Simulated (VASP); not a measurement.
# TiNb (Cmmm) in VASP: further runs, part 2 of 2

VASP 6.6.1. Earlier steps stand in the parts before.

## 4. Single point, r2SCAN (18.73 Å³/atom)

This run uses another cell than the first one, of 18.73 Å³/atom.

Input file POSCAR:

```
TiNb
1.0
    1.6731891585     -2.3635088638      0.0000000000
    1.6731891585      2.3635088638      0.0000000000
    0.0000000000      0.0000000000      4.7370660833
Nb Ti
1 1
Direct
    0.0000000000      0.0000000000      0.0000000000
    0.5000000000      0.5000000000      0.5000000000
```

Input file INCAR.step1:

```
ALGO = Normal ; EDIFF = 1E-5
ENCUT = 550 ; GGA = PE
GGA_COMPAT = False ; ISMEAR = -1
LASPH = True ; LCHARG = False
LREAL = False ; LWAVE = True
NBANDS = 20 ; NELM = 120
PREC = Accurate ; SIGMA = 0.05
```

Input file INCAR.step2:

```
ALGO = Normal ; EDIFF = 1E-6
ENCUT = 550 ; GGA_COMPAT = False
ISIF = 2 ; ISMEAR = -1
ISTART = 1 ; LASPH = True
LCHARG = False ; LMIXTAU = True
LREAL = False ; LWAVE = False
METAGGA = R2SCAN ; NBANDS = 20
NELM = 120 ; PREC = Accurate
SIGMA = 0.05
```

Input file KPOINTS:

```
k-points
0
Gamma
  10 10 6
```

Potentials or basis: VASP PAW PBE potentials, release 64 (Nb_sv, Ti_sv).

Launch:

```bash
> cat potpaw_PBE.64/Nb_sv/POTCAR potpaw_PBE.64/Ti_sv/POTCAR > POTCAR
> cp INCAR.step1 INCAR
> mpirun -np 1 vasp_std > vasp.out
> cp INCAR.step2 INCAR
> mpirun -np 1 vasp_std > vasp.out
```

OUTCAR:

```text
EDIFF = 1E-6
   ENCUT = 550
   ISIF = 2
   ISMEAR = -1
   ISTART = 1
   LASPH = True
   LREAL = False
   METAGGA = R2SCAN
   NELM = 120
   PREC = Accurate

 ion  position               nearest neighbor table
   1  0.000  0.000  0.000-   2 2.90   2 2.90   2 2.90   2 2.90
   2  0.500  0.500  0.500-   1 2.90   1 2.90   1 2.90   1 2.90

  LATTYP: Found a base centered orthorhombic cell.
 ALAT       =     3.3463783170
 B/A-ratio  =     1.4125772043
 C/A-ratio  =     1.4155799598

  Lattice vectors:

 A1 = (   1.6731891585,  -2.3635088638,   0.0000000000)
 A2 = (   1.6731891585,   2.3635088638,   0.0000000000)
 A3 = (   0.0000000000,   0.0000000000,   4.7370660833)

Analysis of symmetry for initial positions (statically):
=====================================================================
 Subroutine PRICEL returns:
 Original cell was already a primitive cell.

 Routine SETGRP: Setting up the symmetry group for a
 base centered orthorhombic supercell.

 Subroutine GETGRP returns: Found  8 space group operations
 (whereof  8 operations were pure point group operations)
 out of a pool of  8 trial point group operations.

The static configuration has the point symmetry D_2h.

Analysis of symmetry for dynamics (positions and initial velocities):
=====================================================================
 Subroutine PRICEL returns:
 Original cell was already a primitive cell.

 Routine SETGRP: Setting up the symmetry group for a
 base centered orthorhombic supercell.

 Subroutine GETGRP returns: Found  8 space group operations
 (whereof  8 operations were pure point group operations)
 out of a pool of  8 trial point group operations.

The dynamic configuration has the point symmetry D_2h.

 Subroutine INISYM returns: Found  8 space group operations
 (whereof  8 operations are pure point group operations),
 and found     1 'primitive' translations

----------------------------------------------------------------------------------------

                                     Primitive cell

  volume of cell :      37.4664

  direct lattice vectors                    reciprocal lattice vectors
     1.673189159 -2.363508864  0.000000000     0.298830528 -0.211549873  0.000000000
     1.673189159  2.363508864  0.000000000     0.298830528  0.211549873  0.000000000
     0.000000000  0.000000000  4.737066083     0.000000000  0.000000000  0.211101129

  length of vectors
     2.895813549  2.895813549  4.737066083     0.366132535  0.366132535  0.211101129

  position of ions in fractional coordinates (direct lattice)
     0.000000000  0.000000000  0.000000000
     0.500000000  0.500000000  0.500000000

  ion indices of the primitive-cell ions
   primitive index   ion index
                 1           1
                 2           2

----------------------------------------------------------------------------------------

 KPOINTS: k-points

Automatic generation of k-mesh.
 Grid dimensions read from file:
 generate k-points for:   10   10    6

 Generating k-lattice:

  Cartesian coordinates                     Fractional coordinates (reciprocal lattice)
     0.029883053 -0.021154987  0.000000000     0.100000000  0.000000000  0.000000000
     0.029883053  0.021154987  0.000000000     0.000000000  0.100000000  0.000000000
     0.000000000  0.000000000  0.035183522     0.000000000  0.000000000  0.166666667

  Length of vectors
     0.036613254  0.036613254  0.035183522

  Shift w.r.t. Gamma in fractional coordinates (k-lattice)
     0.000000000  0.000000000  0.000000000

 Subroutine IBZKPT returns following result:
 ===========================================

 Found    124 irreducible k-points:

 Following reciprocal coordinates:
            Coordinates               Weight
  0.000000  0.000000  0.000000      1.000000
  0.100000  0.000000  0.000000      4.000000
  0.200000  0.000000  0.000000      4.000000
  0.300000  0.000000  0.000000      4.000000
  0.400000  0.000000  0.000000      4.000000
  0.500000  0.000000  0.000000      2.000000
[... 16 lines left out ...]
  0.300000  0.300000  0.000000      2.000000
  0.400000  0.300000  0.000000      4.000000
 [... further k-points ...]
   k-points           NKPTS =    124   k-points in BZ     NKDIM =    124   number of bands    NBANDS=     20
   number of dos      NEDOS =    301   number of ions     NIONS =      2
   total plane-waves  NPLWV =  20736
   dimension x,y,z NGX =    24 NGY =   24 NGZ =   36
   dimension x,y,z NGXF=    48 NGYF=   48 NGZF=   72
   ions per type =               1   1
   NGX,Y,Z   is equivalent  to a cutoff of  13.78, 13.78, 12.63 a.u.
   NGXF,Y,Z  is equivalent  to a cutoff of  27.56, 27.56, 25.27 a.u.
 SYSTEM =  unknown system
   PREC   = accura    normal or accurate (medium, high low for compatibility)
   ISTART =      1    job   : 0-new  1-cont  2-samecut
   ICHARG =      0    charge: 1-file 2-atom 10-const
   ISPIN  =      1    spin polarized calculation?
   LNONCOLLINEAR =      F non collinear calculations
   LSORBIT =      F    spin-orbit coupling
   LASPH  =      T    aspherical Exc in radial PAW
   ENCUT  =  550.0 eV  40.42 Ry    6.36 a.u.   5.54  5.54  9.06*2*pi/ulx,y,z
   NELM   =    120;   NELMIN=  2; NELMDL=  0     # of ELM steps
   EDIFF  = 0.1E-05   stopping-criterion for ELM
   LREAL  =      F    real-space projection
   EDIFFG = 0.1E-04   stopping-criterion for IOM
   NSW    =      0    number of steps for IOM
   IBRION =     -1    ionic relax: 0-MD 1-quasi-New 2-CG
   NFREE  =      0    steps in history (QN), initial steepest desc. (CG)
   ISIF   =      2    stress and relaxation
   ISYM   =      2    0-nonsym 1-usesym 2-fastsym
   POTIM  = 0.5000    time-step for ionic-motion
   TEBEG  =    0.0;   TEEND  =   0.0 temperature during run
   PSTRESS=    0.0 pullay stress
   NELECT =      25.0000    total number of electrons
   NUPDOWN=      -1.0000    fix difference up-down
   EMIN   =  10.00;   EMAX   =-10.00  energy-range for DOS
   EFERMI =   0.00;   METHOD = LEGACY
   ISMEAR =    -1;   SIGMA  =   0.05  broadening in eV -4-tet -1-fermi 0-gaus
   EFERMI_NEDOS =   21; number of points for ismear=-14 and -15
   IALGO  =     38    algorithm
   IMIX   =      4    mixing-type and parameters
     AMIX     =   0.40;   BMIX     =  1.00
     AMIX_MAG =   1.60;   BMIX_MAG =  1.00
  volume/ion in A,a.u.               =      18.73       126.42
  Fermi-wavevector in a.u.,A,eV,Ry     =   1.430565  2.703376 27.844544  2.046516
  Thomas-Fermi vector in A             =   2.550396
   LORBIT       =      0    0 simple, 1 ext, 2 COOP (PROOUT), +10 PAW based schemes
   METAGGA = R2SCAN    functional components
   LHFCALC =     F    Hartree Fock is set to
   AEXX    =    0.0000 exact exchange contribution
   IVDW    =     0    specifies the selected vdW correction
   LEPSILON=     F    determine dielectric tensor
   LRPA    =     F    only Hartree local field effects (RPA)
 non-spin polarized calculation
  energy-cutoff  :      550.00
  volume of cell :       37.47
 maximum number of plane-waves:      1120
 NGX is ok and might be reduce to    24
   NGX = 11   NGY = 11   NGZ = 19

 number of electron      25.0000001 magnetization

 Free energy of the ion-electron system (eV)
  ---------------------------------------------------
  ext. energy  EPLUGINS =         0.00000000
  ---------------------------------------------------
  free energy    TOTEN  =       -37.64088843 eV

  energy without entropy =      -37.61194375  energy(sigma->0) =      -37.62641609

 E-fermi :   8.9705     XC(G=0): -12.7203

 val. band max:        8.9687566769   @ k =   0.5000   0.5000   0.3333
 cond. band min:       8.9821076036   @ k =   0.0000   0.0000   0.3333
 fundamental gap:      0.0133509266
 Fermi energy:         8.9705113860

 k-point     1 :       0.0000    0.0000    0.0000
  band No.  band energies     occupation
      1     -50.0586      2.00000
      2     -47.1489      2.00000
      3     -25.2905      2.00000
      4     -25.0784      2.00000
      5     -25.0137      2.00000
      6     -22.4834      2.00000
[... 12 lines left out ...]
     19      12.8604      0.00000
     20      14.0096      0.00000
[... 507 lines left out ...]
 k-point    24 :       0.4000    0.3000    0.0000
  band No.  band energies     occupation
      1     -49.9849      2.00000
      2     -46.9863      2.00000
      3     -25.3923      2.00000
      4     -25.2657      2.00000
      5     -25.1687      2.00000
      6     -22.7682      2.00000
[... 12 lines left out ...]
     19      14.6554      0.00000
     20      16.1156      0.00000

 [... further k-points ...]

------------------------ aborting loop because EDIFF is reached ----------------------------------------

  FORCE on cell =-STRESS in cart. coord.  units (eV):
  Direction    XX          YY          ZZ          XY          YZ          ZX
  --------------------------------------------------------------------------------------
  -------------------------------------------------------------------------------------
  Total       -1.9902898     -2.0583379     -1.8372884     -0.0000000      0.0000000      0.0000000
  in kB      -85.1108981    -88.0208468    -78.5680894     -0.0000000      0.0000000      0.0000000
  external PRESSURE =     -83.8999448 kB  Pullay stress =       0.0000000 kB

 VOLUME and BASIS-vectors are now :
 -----------------------------------------------------------------------------
  energy-cutoff  :      550.00
  volume of cell :       37.47
      direct lattice vectors                 reciprocal lattice vectors
     1.673189159 -2.363508864  0.000000000     0.298830528 -0.211549873  0.000000000
     1.673189159  2.363508864  0.000000000     0.298830528  0.211549873  0.000000000
     0.000000000  0.000000000  4.737066083     0.000000000  0.000000000  0.211101129

 POSITION                                       TOTAL-FORCE (eV/Angst)
 -----------------------------------------------------------------------------------
      0.00000      0.00000      0.00000        -0.000000      0.000000      0.000000
      1.67319      0.00000      2.36853         0.000000      0.000000      0.000000
 -----------------------------------------------------------------------------------
    total drift:                                0.000000      0.000000     -0.000000

  FREE ENERGIE OF THE ION-ELECTRON SYSTEM (eV)
  ---------------------------------------------------
  free  energy   TOTEN  =       -37.6408884302 eV

  energy  without entropy=      -37.6119437503  energy(sigma->0) =      -37.62641609
```

It took 1.9 min on 1 thread of Intel Xeon 6975P-C (Granite Rapids), shared host; peak memory 0.24 GiB.

Results:

```
Free energy            : -37.6409 eV
Pressure               : -8.4 GPa
Band gap on the k mesh : zero (an odd number of electrons rules out a gap without spin polarisation)
```

Stress tensor (GPa, compression positive):
```
-8.51  0.00  0.00
 0.00 -8.80  0.00
 0.00  0.00 -7.86
```

Levels at points of the mesh, in eV from the Fermi level:
```tsv
k point	band 10	band 11	band 12	band 13	band 14	band 15
(0.00, 0.00, 0.00)	-3.13	-1.06	0.82	0.83	0.85	1.35
(0.50, 0.00, 0.00)	-1.58	-1.58	-0.86	-0.41	0.22	2.46
(0.50, 0.50, 0.00)	-2.83	-2.51	-0.87	1.32	2.94	3.40
(0.00, 0.00, 0.50)	-4.08	-0.66	-0.23	0.30	0.54	2.31
(0.50, 0.00, 0.50)	-3.01	-1.13	-0.53	0.98	1.76	2.75
(0.50, 0.50, 0.50)	-2.02	-1.46	-0.81	0.87	1.22	1.76
```

Caveat: the cell stands under tension; the PAW data sets were made with another functional, which shifts forces and pressure a little.

## 5. Overview

```tsv
cell	gap on the mesh (eV)	pressure (GPa)
a = 2.859, b = 2.859, c = 4.677 Å, angles 90.0, 90.0, 109.4°, 2 atoms	none	-3.8
a = 2.877, b = 2.877, c = 4.707 Å, angles 90.0, 90.0, 109.4°, 2 atoms	none	-6.2
a = 2.896, b = 2.896, c = 4.737 Å, angles 90.0, 90.0, 109.4°, 2 atoms	none	-8.4
```

Alike in all rows: task single point; level r2SCAN; potentials or basis VASP PAW PBE potentials, release 64 (Nb_sv, Ti_sv); no spin polarisation; k mesh 10 × 10 × 6; cutoff (eV) 550; smearing fermi-dirac 0.05 eV.

Caveats: the cell stands under tension; the PAW data sets were made with another functional, which shifts forces and pressure a little.

Absolute energies hang on the potentials; compare differences alone.
